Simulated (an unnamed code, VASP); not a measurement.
# AlCu in two plane-wave programs

Wanted: the spread between two codes on one cell, functional and k mesh. The cell is taken from a series of runs on this material, whose earlier steps may have relaxed, scaled, displaced or heated it; both programs get it as it stands.

Method: plane waves, with VASP 6.6.1 beside it; PBEsol, in the unnamed code.

### Step 1. The structure

The structure is orthorhombic, space group Pmma (No. 51). The conventional cell has a = 4.266 Å, b = 2.729 Å, c = 4.448 Å, α = 90.00°, β = 90.00°, γ = 90.00°. Nearest to Al lie 8 Cu at 2.56 to 2.66 Å and 4 Al at 2.73 to 2.76 Å. Nearest to Cu lie 8 Al at 2.56 to 2.66 Å and 4 Cu at 2.69 to 2.73 Å. Farther neighbours are not listed.

### Step 2. VASP: zone-centre phonons, PBEsol

Second derivatives magnify differences that forces hide, and they need a tight electronic threshold.

Lines of VASP's logs that name or quote its potential files are left out.

File INCAR:

```
SYSTEM = AlCu
PREC = Accurate
ENCUT = 600
EDIFF = 1E-08
NELM = 120
ISMEAR = 1
SIGMA = 0.15
LREAL = .FALSE.
ALGO = Normal
GGA = PS
NBANDS = 20
LASPH = .TRUE.
LORBIT = 11
LWAVE = .FALSE.
LCHARG = .FALSE.
ISIF = 2
IBRION = 8
GGA_COMPAT = .FALSE.
KPAR = 2
```

File POSCAR:

```
AlCu
1.0
   -2.7285024118      0.0000000000      0.0000000000
    0.0000000000     -3.0162778987     -3.0162824697
    0.0000000000     -3.1454497250      3.1454542960
Al Cu
2 2
Direct
    0.0000000000      0.4999990128      0.5527788562
    0.0000000000      0.0000009872      0.9472211438
    0.5000000000      0.9999994537      0.4340494536
    0.5000000000      0.5000005463      0.0659505464
```

File KPOINTS:

```
Automatic mesh
0
Gamma
14 10 10
0 0 0
```

PAW data sets: Al and Cu (PBE family, release 64).

The run is started by

```console
> mpirun -np 2 vasp_std
```

Numbers of over 12 decimals in the logs are rounded to 6 here.

Log:

```text
[banner, memory and clock lines left out]
running    2 mpi-ranks, on    1 nodes
 distrk:  each k-point on    1 cores,    2 groups
 distr:  one band on    1 cores,    1 groups

 POSCAR found type information on POSCAR AlCu
 POSCAR found :  2 types and       4 ions
|                                                                             |
|               ----> ADVICE to this user running VASP <----                  |
|                                                                             |
|     You enforced a specific xc type in the INCAR file but a different       |
|     [... a line on the potential file left out ...]
|     I HOPE YOU KNOW WHAT YOU ARE DOING!                                     |
|                                                                             |

 LDA part: xc-table for (Slater+PW92), standard interpolation
 POSCAR, INCAR and KPOINTS ok, starting setup
 FFT: planning ... GRIDC
 FFT: planning ... GRID_SOFT
 FFT: planning ... GRID
 WAVECAR not read
 entering main loop
       N       E                     dE             d eps       ncg     rms          rms(c)
DAV:   1     0.171565406118E+03    0.17157E+03   -0.13124E+04 11552   0.206E+03
DAV:   2    -0.121684706494E+02   -0.18373E+03   -0.17639E+03 11536   0.329E+02
DAV:   3    -0.217400648902E+02   -0.95716E+01   -0.91020E+01 13840   0.102E+02
DAV:   4    -0.219955946849E+02   -0.25553E+00   -0.25490E+00 17812   0.149E+01
DAV:   5    -0.219981506530E+02   -0.25560E-02   -0.25556E-02 16148   0.152E+00    0.188E+01
DAV:   6    -0.235018892793E+02   -0.15037E+01   -0.80080E+01 13348   0.246E+02    0.148E+01
DAV:   7    -0.176976658501E+02    0.58042E+01   -0.19474E+01 13588   0.115E+02    0.240E+00
DAV:   8    -0.175888985505E+02    0.10877E+00   -0.14987E+00 18104   0.252E+01    0.122E+00
DAV:   9    -0.175630075164E+02    0.25891E-01   -0.71478E-02 18320   0.513E+00    0.270E-01
DAV:  10    -0.175634773186E+02   -0.46980E-03   -0.20036E-03 18240   0.101E+00    0.256E-01
DAV:  11    -0.175623273385E+02    0.11500E-02   -0.38194E-03 15168   0.175E+00    0.403E-02
DAV:  12    -0.175623432802E+02   -0.15942E-04   -0.18876E-04 13712   0.136E-01    0.148E-02
DAV:  13    -0.175623450916E+02   -0.18115E-05   -0.12714E-05 17988   0.841E-02    0.889E-03
DAV:  14    -0.175623436235E+02    0.14681E-05   -0.54866E-06 13972   0.654E-02    0.213E-03
DAV:  15    -0.175623436825E+02   -0.58980E-07   -0.19248E-07 17848   0.602E-03    0.703E-04
DAV:  16    -0.175623436792E+02    0.32642E-08   -0.25711E-09  7980   0.121E-03
   1 F= -.17562344E+02 E0= -.17562449E+02  d E =0.315336E-03
 Linear response reoptimize wavefunctions to high precision
DAV:   1    -0.175623436738E+02    0.54115E-08   -0.97342E-10  8336   0.296E-04
DAV:   2    -0.175623436738E+02   -0.54570E-11   -0.19999E-10  7412   0.220E-04
 Linear response DOF=           4
 Linear response progress:
  Degree of freedom:   1/  4
       N       E                     dE             d eps       ncg     rms          rms(c)
RMM:   1    -0.381475906147E-02   -0.38148E-02   -0.20022E-03 30426   0.569E-01
RMM:   2    -0.364551067348E-02    0.16925E-03   -0.37576E-04 23290   0.336E-01    0.380E-02
RMM:   3    -0.368693918959E-02   -0.41429E-04   -0.18853E-04 28743   0.999E-02    0.211E-02
RMM:   4    -0.370305176502E-02   -0.16113E-04   -0.15516E-05 28085   0.325E-02    0.724E-03
RMM:   5    -0.371314374041E-02   -0.10092E-04   -0.21777E-06 29068   0.111E-02    0.229E-03
RMM:   6    -0.371197520935E-02    0.11685E-05   -0.29050E-07 24662   0.519E-03    0.101E-03
RMM:   7    -0.371206148257E-02   -0.86273E-07   -0.76583E-08 24711   0.328E-03    0.453E-04
RMM:   8    -0.371236393055E-02   -0.30245E-06   -0.34442E-08 29489   0.127E-03    0.463E-04
RMM:   9    -0.371263504828E-02   -0.27112E-06   -0.55118E-09 27947   0.469E-04    0.390E-04
RMM:  10    -0.371271302608E-02   -0.77978E-07   -0.47899E-10 27343   0.224E-04    0.961E-05
RMM:  11    -0.371268897035E-02    0.24056E-07   -0.39397E-10 26681   0.119E-04    0.303E-05
RMM:  12    -0.371268438873E-02    0.45816E-08    0.95451E-11 30312   0.515E-05    0.147E-05
 first order change of Fermi-energy   0.42076E-04
 force on displaced ion       1 direction 1 :  -3.697  -0.000   0.000
 Linear response progress:
  Degree of freedom:   2/  4
       N       E                     dE             d eps       ncg     rms          rms(c)
RMM:   1    -0.112613068859E-01   -0.11261E-01    0.21632E-02 27732   0.148E+00
RMM:   2    -0.920499045818E-02    0.20563E-02    0.10306E-04 21387   0.681E-01    0.682E-02
RMM:   3    -0.940427994503E-02   -0.19929E-03   -0.11293E-03 26618   0.264E-01    0.267E-02
RMM:   4    -0.947447732782E-02   -0.70197E-04   -0.12307E-04 24920   0.115E-01    0.208E-02
RMM:   5    -0.948553761191E-02   -0.11060E-04   -0.29521E-05 22533   0.701E-02    0.138E-02
RMM:   6    -0.950245228828E-02   -0.16915E-04   -0.21963E-05 26226   0.395E-02    0.730E-03
RMM:   7    -0.950022301758E-02    0.22293E-05   -0.26021E-06 21653   0.223E-02    0.349E-03
RMM:   8    -0.949500165085E-02    0.52214E-05   -0.47059E-07 27019   0.105E-02    0.204E-03
RMM:   9    -0.949776853804E-02   -0.27669E-05   -0.13829E-07 28840   0.313E-03    0.604E-04
RMM:  10    -0.949829679989E-02   -0.52826E-06   -0.33069E-07 28129   0.116E-03    0.569E-04
RMM:  11    -0.949860547330E-02   -0.30867E-06   -0.69806E-08 24449   0.579E-04    0.538E-05
RMM:  12    -0.949870814720E-02   -0.10267E-06   -0.16551E-08 28747   0.240E-04    0.102E-04
RMM:  13    -0.949871509340E-02   -0.69462E-08   -0.15808E-08 30063   0.940E-05    0.467E-05
 first order change of Fermi-energy   0.18043E+00
 force on displaced ion       1 direction 2 :   0.000  -6.602   0.011
 Linear response progress:
  Degree of freedom:   3/  4
       N       E                     dE             d eps       ncg     rms          rms(c)
RMM:   1    -0.235756721422E+00   -0.23576E+00   -0.11539E-01 26210   0.353E+00
RMM:   2    -0.235717069909E+00    0.39652E-04   -0.32599E-03 21690   0.908E-01    0.139E-01
RMM:   3    -0.235683164614E+00    0.33905E-04   -0.78933E-04 25828   0.235E-01    0.883E-02
RMM:   4    -0.235915619132E+00   -0.23245E-03   -0.48056E-04 26364   0.174E-01    0.163E-02
RMM:   5    -0.235857841220E+00    0.57778E-04   -0.34538E-05 26164   0.461E-02    0.708E-03
RMM:   6    -0.235871944152E+00   -0.14103E-04   -0.24528E-06 23530   0.214E-02    0.419E-03
RMM:   7    -0.235877097399E+00   -0.51532E-05   -0.11595E-06 23067   0.129E-02    0.102E-03
RMM:   8    -0.235871224188E+00    0.58732E-05   -0.28949E-07 26376   0.436E-03    0.662E-04
RMM:   9    -0.235865447966E+00    0.57762E-05   -0.21851E-08 23895   0.183E-03    0.203E-04
RMM:  10    -0.235861811577E+00    0.36364E-05   -0.89665E-09 28803   0.818E-04    0.640E-05
RMM:  11    -0.235862651848E+00   -0.84027E-06   -0.45383E-09 28259   0.317E-04    0.633E-05
RMM:  12    -0.235861809045E+00    0.84280E-06   -0.13437E-09 28434   0.155E-04    0.765E-06
RMM:  13    -0.235861930955E+00   -0.12191E-06   -0.18420E-09 31258   0.757E-05    0.660E-06
RMM:  14    -0.235861886008E+00    0.44947E-07   -0.17436E-09 31665   0.534E-05    0.157E-06
RMM:  15    -0.235861881519E+00    0.44896E-08   -0.19410E-09 32360   0.449E-05    0.239E-07
 first order change of Fermi-energy  -0.33937E-03
 force on displaced ion       3 direction 1 :  -3.816  -0.000   0.000
 Linear response progress:
  Degree of freedom:   4/  4
       N       E                     dE             d eps       ncg     rms          rms(c)
RMM:   1    -0.247226917374E+00   -0.24723E+00   -0.12438E-01 25301   0.367E+00
RMM:   2    -0.245111184838E+00    0.21157E-02   -0.42923E-03 20034   0.106E+00    0.139E-01
RMM:   3    -0.245265802659E+00   -0.15462E-03   -0.11122E-03 25388   0.296E-01    0.912E-02
RMM:   4    -0.245733124132E+00   -0.46732E-03   -0.37247E-04 25845   0.174E-01    0.232E-02
RMM:   5    -0.245665564652E+00    0.67559E-04   -0.37956E-05 21419   0.868E-02    0.104E-02
RMM:   6    -0.245602118887E+00    0.63446E-04   -0.10775E-05 24279   0.343E-02    0.541E-03
RMM:   7    -0.245589482164E+00    0.12637E-04   -0.29613E-06 22329   0.193E-02    0.359E-03
RMM:   8    -0.245587403794E+00    0.20784E-05   -0.63414E-07 23006   0.104E-02    0.110E-03
RMM:   9    -0.245578291977E+00    0.91118E-05   -0.31106E-07 25934   0.522E-03    0.535E-04
RMM:  10    -0.245574071560E+00    0.42204E-05    0.57537E-08 23235   0.216E-03    0.196E-04
RMM:  11    -0.245572765912E+00    0.13056E-05   -0.42775E-08 26127   0.114E-03    0.108E-04
RMM:  12    -0.245572938204E+00   -0.17229E-06   -0.13947E-09 30998   0.376E-04    0.116E-04
RMM:  13    -0.245572726000E+00    0.21220E-06   -0.18839E-08 27372   0.199E-04    0.427E-05
RMM:  14    -0.245573291815E+00   -0.56582E-06   -0.43151E-10 30847   0.142E-04    0.629E-06
RMM:  15    -0.245573264318E+00    0.27497E-07   -0.42945E-09 32081   0.103E-04    0.537E-06
RMM:  16    -0.245573246936E+00    0.17382E-07   -0.37998E-09 32393   0.886E-05    0.234E-06
RMM:  17    -0.245573248081E+00   -0.11455E-08   -0.40634E-09 34317   0.870E-05    0.484E-07
 first order change of Fermi-energy  -0.12372E-01
 force on displaced ion       3 direction 2 :   0.000  -5.327   0.038
 Linear response finished
```

Parts of OUTCAR (step 2):

```text
ion  position               nearest neighbor table
   1  0.000  0.500  0.553-   4 2.56   4 2.56   3 2.59   3 2.59   3 2.59   3 2.59   4 2.66   4 2.66
                             2 2.76   2 2.76
   2  0.000  0.000  0.947-   3 2.56   3 2.56   4 2.59   4 2.59   4 2.59   4 2.59   3 2.66   3 2.66
                             1 2.76   1 2.76
   3  0.500  1.000  0.434-   2 2.56   2 2.56   1 2.59   1 2.59   1 2.59   1 2.59   2 2.66   2 2.66
                             4 2.69   4 2.69
   4  0.500  0.500  0.066-   1 2.56   1 2.56   2 2.59   2 2.59   2 2.59   2 2.59   1 2.66   1 2.66
                             3 2.69   3 2.69

  LATTYP: Found a simple orthorhombic cell.
 ALAT       =     2.7285024118
 B/A-ratio  =     1.5633720263
 C/A-ratio  =     1.6303232403

 Subroutine GETGRP returns: Found  8 space group operations
 (whereof  4 operations were pure point group operations)

The static configuration has the point symmetry C_2v.
 The point group associated with its full space group is D_2h.

 Found    288 irreducible k-points:

   k-points           NKPTS =    288   k-points in BZ     NKDIM =    288   number of bands    NBANDS=     20

   dimension x,y,z NGX =    24 NGY =   36 NGZ =   36
   dimension x,y,z NGXF=    48 NGYF=   72 NGZF=   72

   ENCUT  =  600.0 eV  44.10 Ry    6.64 a.u.   5.45  8.52  8.88*2*pi/ulx,y,z

   NELECT =      28.0000    total number of electrons

 k-points in reciprocal lattice and weights: Automatic mesh
   0.00000000  0.00000000  0.00000000       0.001
   0.07142857  0.00000000  0.00000000       0.001
   0.14285714  0.00000000  0.00000000       0.001
   0.21428571  0.00000000  0.00000000       0.001
   0.28571429  0.00000000  0.00000000       0.001
   0.35714286  0.00000000  0.00000000       0.001
   0.42857143  0.00000000  0.00000000       0.001
   0.50000000  0.00000000  0.00000000       0.001
   0.00000000  0.10000000  0.00000000       0.001
[...]
0.42857143  0.50000000  0.50000000       0.001
   0.50000000  0.50000000  0.50000000       0.001

 average (electrostatic) potential at core
       1 -71.2501       2 -71.2501       3 -63.0413       4 -63.0413

  Total        0.1491074      0.1567716      0.1567721      0.0000000      0.0012068      0.0000000
  in kB        4.6142454      4.8514210      4.8514354      0.0000000      0.0373439      0.0000000
  external PRESSURE =       4.7723673 kB  Pullay stress =       0.0000000 kB

  energy-cutoff  :      600.00
  volume of cell :       51.77
      direct lattice vectors                 reciprocal lattice vectors
    -2.728502412  0.000000000  0.000000000    -0.366501417  0.000000000  0.000000000
     0.000000000 -3.016277899 -3.016282470     0.000000000 -0.165767214 -0.165766973
     0.000000000 -3.145449725  3.145454296     0.000000000 -0.158959786  0.158959545

 POSITION                                       TOTAL-FORCE (eV/Angst)
 -----------------------------------------------------------------------------------
      0.00000     -3.24687      0.23060         0.000000     -0.004863      0.004863
      0.00000     -2.97944      2.97944         0.000000      0.004863     -0.004863
     -1.36425     -4.38156     -1.65100         0.000000     -0.003447      0.003447
     -1.36425     -1.71558     -1.30070         0.000000      0.003447     -0.003447
 -----------------------------------------------------------------------------------
    total drift:                               -0.000000      0.000004     -0.000415

 Eigenvectors and eigenvalues of the dynamical matrix
 ----------------------------------------------------

   1 f  =    9.822731 THz    61.718036 2PiTHz  327.651021 cm-1    40.623531 meV
             X         Y         Z           dx          dy          dz
      0.000000 -3.246874  0.230602    -0.000000   -0.456760   -0.456773
      0.000000 -2.979439  2.979438     0.000000    0.456760    0.456773
     -1.364251 -4.381557 -1.650998    -0.000000    0.203385    0.203380
     -1.364251 -1.715585 -1.300698     0.000000   -0.203385   -0.203380

   2 f  =    9.447193 THz    59.358461 2PiTHz  315.124424 cm-1    39.070431 meV
             X         Y         Z           dx          dy          dz
      0.000000 -3.246874  0.230602    -0.000000    0.465429   -0.465417
      0.000000 -2.979439  2.979438    -0.000000   -0.465429    0.465417
     -1.364251 -4.381557 -1.650998    -0.000000    0.182703   -0.182709
     -1.364251 -1.715585 -1.300698     0.000000   -0.182703    0.182709

   3 f  =    7.603312 THz    47.773020 2PiTHz  253.619196 cm-1    31.444759 meV
             X         Y         Z           dx          dy          dz
      0.000000 -3.246874  0.230602     0.000000   -0.418962    0.418976
      0.000000 -2.979439  2.979438     0.000000   -0.418962    0.418976
     -1.364251 -4.381557 -1.650998    -0.000000    0.272878   -0.272887
     -1.364251 -1.715585 -1.300698     0.000000    0.272878   -0.272887

   4 f  =    7.258497 THz    45.606479 2PiTHz  242.117383 cm-1    30.018716 meV
             X         Y         Z           dx          dy          dz
      0.000000 -3.246874  0.230602     0.000000   -0.419470   -0.419457
      0.000000 -2.979439  2.979438     0.000000   -0.419470   -0.419457
     -1.364251 -4.381557 -1.650998    -0.000000    0.272126    0.272117
     -1.364251 -1.715585 -1.300698    -0.000000    0.272126    0.272117

   5 f  =    6.682108 THz    41.984925 2PiTHz  222.891143 cm-1    27.634967 meV
             X         Y         Z           dx          dy          dz
      0.000000 -3.246874  0.230602     0.592696    0.000000    0.000000
      0.000000 -2.979439  2.979438     0.592696    0.000000    0.000000
     -1.364251 -4.381557 -1.650998    -0.385631   -0.000000   -0.000000
     -1.364251 -1.715585 -1.300698    -0.385631   -0.000000   -0.000000

   6 f  =    5.967744 THz    37.496440 2PiTHz  199.062508 cm-1    24.680594 meV
             X         Y         Z           dx          dy          dz
      0.000000 -3.246874  0.230602    -0.706868    0.000000   -0.000000
      0.000000 -2.979439  2.979438     0.706868    0.000000   -0.000000
     -1.364251 -4.381557 -1.650998     0.018374    0.000000   -0.000000
     -1.364251 -1.715585 -1.300698    -0.018374    0.000000   -0.000000

   7 f  =    4.006979 THz    25.176589 2PiTHz  133.658420 cm-1    16.571525 meV
             X         Y         Z           dx          dy          dz
      0.000000 -3.246874  0.230602    -0.018374   -0.000000    0.000000
      0.000000 -2.979439  2.979438     0.018374    0.000000   -0.000000
     -1.364251 -4.381557 -1.650998    -0.706868    0.000000   -0.000000
     -1.364251 -1.715585 -1.300698     0.706868   -0.000000    0.000000

   8 f  =    3.741683 THz    23.509688 2PiTHz  124.809111 cm-1    15.474351 meV
             X         Y         Z           dx          dy          dz
      0.000000 -3.246874  0.230602    -0.000000    0.182707   -0.182705
      0.000000 -2.979439  2.979438     0.000000   -0.182707    0.182705
     -1.364251 -4.381557 -1.650998    -0.000000   -0.465421    0.465425
     -1.364251 -1.715585 -1.300698     0.000000    0.465421   -0.465425

   9 f  =    3.303535 THz    20.756722 2PiTHz  110.194063 cm-1    13.662316 meV
             X         Y         Z           dx          dy          dz
      0.000000 -3.246874  0.230602     0.000000   -0.203382   -0.203383
      0.000000 -2.979439  2.979438     0.000000    0.203382    0.203383
     -1.364251 -4.381557 -1.650998    -0.000000   -0.456768   -0.456764
     -1.364251 -1.715585 -1.300698     0.000000    0.456768    0.456764

  10 f/i=    0.001529 THz     0.009609 2PiTHz    0.051013 cm-1     0.006325 meV
             X         Y         Z           dx          dy          dz
      0.000000 -3.246874  0.230602     0.000000    0.272883   -0.272882
      0.000000 -2.979439  2.979438     0.000000    0.272883   -0.272882
     -1.364251 -4.381557 -1.650998     0.000000    0.418969   -0.418969
     -1.364251 -1.715585 -1.300698     0.000000    0.418969   -0.418969

  11 f/i=    0.004540 THz     0.028528 2PiTHz    0.151448 cm-1     0.018777 meV
             X         Y         Z           dx          dy          dz
      0.000000 -3.246874  0.230602     0.385631   -0.000000    0.000000
      0.000000 -2.979439  2.979438     0.385631   -0.000000    0.000000
     -1.364251 -4.381557 -1.650998     0.592696   -0.000000    0.000000
     -1.364251 -1.715585 -1.300698     0.592696   -0.000000    0.000000

  12 f/i=    0.014634 THz     0.091947 2PiTHz    0.488130 cm-1     0.060520 meV
             X         Y         Z           dx          dy          dz
      0.000000 -3.246874  0.230602    -0.000000    0.272122    0.272122
      0.000000 -2.979439  2.979438    -0.000000    0.272122    0.272122
     -1.364251 -4.381557 -1.650998    -0.000000    0.419463    0.419464
     -1.364251 -1.715585 -1.300698    -0.000000    0.419463    0.419464

 ELASTIC MODULI CONTR FROM IONIC RELAXATION (kBar)
 Direction    XX          YY          ZZ          XY          YZ          ZX
 --------------------------------------------------------------------------------
 XX         -72.9313     28.3746     28.3747     -0.0000     -3.5461      0.0000
 YY          28.3746    -56.7385     16.3567     -0.0000     16.3844      0.0000
 ZZ          28.3747     16.3567    -56.7389      0.0000     13.3892     -0.0000
 XY          -0.0000     -0.0000      0.0000    -78.3225     -0.0000     80.6240
 YZ          -3.5461     16.3844     13.3892     -0.0000    -20.1821      0.0000
 ZX           0.0000      0.0000     -0.0000     80.6240      0.0000    -85.1571
 --------------------------------------------------------------------------------
```

(Part 1 of 2 ends here.)

[Lines on the potential files, build, host, timing and source positions are cut from VASP's logs without a mark.]

[Logs are printed without paths, hosts, clocks, repeated set-up lines and the standing remarks that a program may print on its own settings, such as how far it seeks lower states.]

[Hosts, paths, dates, database ids (printed as entryN), source tags and the programs' standing remarks are cut or masked in the printed files.]

[VASP runs that did not converge can be left out without a line of their own.]
